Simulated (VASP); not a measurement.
# BaTe: excitations by TDDFT

BaTe, Fm-3m (no. 225), 2 atoms in the cell. LDA, TDDFT by the Casida equation; PAW potentials Ba_sv_GW, Te_GW (LDA set).

Kernel: local xc kernel.

## Input

INCAR.step1:
```
SYSTEM = BaTe
PREC = Accurate ; ENCUT = 270
ISMEAR = 0 ; SIGMA = 0.02
EDIFF = 1E-7 ; LASPH = .TRUE.
KPAR = 4 ; LWAVE = .TRUE.
LCHARG = .FALSE. ; LOPTICS = .TRUE.
ALGO = Normal ; NBANDS = 20
NEDOS = 2000 ; CSHIFT = 0.1
GGA = CA
```

INCAR.step2:
```
SYSTEM = BaTe
PREC = Accurate ; ENCUT = 270
ISMEAR = 0 ; SIGMA = 0.02
EDIFF = 1E-7 ; LASPH = .TRUE.
KPAR = 4 ; LWAVE = .FALSE.
LCHARG = .FALSE. ; ALGO = TDHF
NBANDS = 20 ; NBANDSO = 6
NBANDSV = 8 ; IBSE = 2
NBSEEIG = 4 ; LHARTREE = .TRUE.
LADDER = .FALSE. ; LFXC = .TRUE.
ENCUTGW = 150 ; GGA = CA
PRECFOCK = Normal ; ANTIRES = 0
OMEGAMAX = 25 ; CSHIFT = 0.15
NOMEGA = 1000 ; ISTART = 1
```

KPOINTS:
```
Automatic mesh
0
Gamma
  6 6 6
  0 0 0
```

POSCAR:
```
BaTe
1.0
    0.0000000000      3.4100000000      3.4100000000
    3.4100000000      0.0000000000      3.4100000000
    3.4100000000      3.4100000000      0.0000000000
Ba Te
1 1
Direct
    0.0000000000      0.0000000000      0.0000000000
    0.5000000000      0.5000000000      0.5000000000
```

Commands (each step's output is kept before the next begins):
```
cat potpaw_LDA.64/Ba_sv_GW/POTCAR potpaw_LDA.64/Te_GW/POTCAR > POTCAR
cp INCAR.step1 INCAR
mpirun -np 4 vasp_std > vasp.out
cp INCAR.step2 INCAR
mpirun -np 4 vasp_std > vasp.out
```

## Result

- First bright excitation (eV): 1.64
- First excitation (eV): 1.64
- Mean energy of the absorption, weighted by Im ε (eV): 5.48

Dielectric function, mean of the diagonal:

| Energy (eV) | Real part | Imaginary part |
|---|---|---|
| 0.5 | 6.93 | 0.08 |
| 1.0 | 7.39 | 0.23 |
| 1.5 | 8.62 | 1.23 |
| 2.0 | 6.90 | 2.49 |
| 2.5 | 8.60 | 5.17 |
| 3.0 | 6.48 | 5.08 |
| 3.5 | 7.58 | 3.94 |
| 4.0 | 6.53 | 4.88 |
| 4.5 | 5.58 | 8.16 |
| 5.0 | 3.73 | 7.38 |
| 5.5 | 1.12 | 6.33 |
| 6.0 | 1.62 | 7.81 |
| 6.5 | 0.21 | 6.74 |
| 7.0 | -3.09 | 5.16 |
| 7.5 | -2.70 | 3.75 |
| 8.0 | -1.22 | 2.37 |
| 8.5 | -1.38 | 2.60 |
| 9.0 | -1.92 | 3.06 |
| 9.5 | -2.05 | 1.74 |
| 10.0 | -1.86 | 0.66 |
| 10.5 | -1.00 | 0.20 |
| 11.0 | -0.45 | 0.17 |
| 11.5 | -0.13 | 0.25 |
| 12.0 | 0.07 | 0.24 |

Lowest excitations:

| Energy (eV) | Strength as printed |
|---|---|
| 1.640 | 0 |
| 1.640 | 0 |
| 1.640 | 0 |
| 1.642 | 10.3 |
| 1.642 | 10.3 |
| 1.642 | 10.3 |
| 1.916 | 0 |
| 1.916 | 0 |

Make-up of the lowest excitation on this mesh, one of several of nearly equal energy, so its shares depend on the choice among them:

| k point | From band | To band | Share |
|---|---|---|---|
| 0.500 0.500 0.000 | 8 | 9 | 0.35 |
| 0.500 0.000 0.500 | 8 | 9 | 0.33 |
| 0.000 0.500 0.500 | 8 | 9 | 0.32 |
| 0.500 0.000 0.500 | 7 | 9 | 0.00 |
| 0.000 0.500 0.500 | 7 | 9 | 0.00 |
| 0.500 0.500 0.000 | 7 | 9 | 0.00 |

The mean energy covers the spectrum up to 12 eV.

Limits: The 6×6×6 mesh is coarse for a spectrum: peaks stand apart that a denser mesh merges, and ε at zero frequency can be far too high; spin-orbit coupling is left out, which can matter with atoms this heavy; the pairs hold 6 valence and 8 conduction bands, and what lies beyond is missing from ε; spectra are compared up to 12 eV; A local kernel gives no bound excitons in a crystal.

VASP 6.6.1 took 574 s on 4 cores (Intel Xeon Platinum 8259CL @ 2.50GHz (Skylake/Cascade Lake)), a shared host.
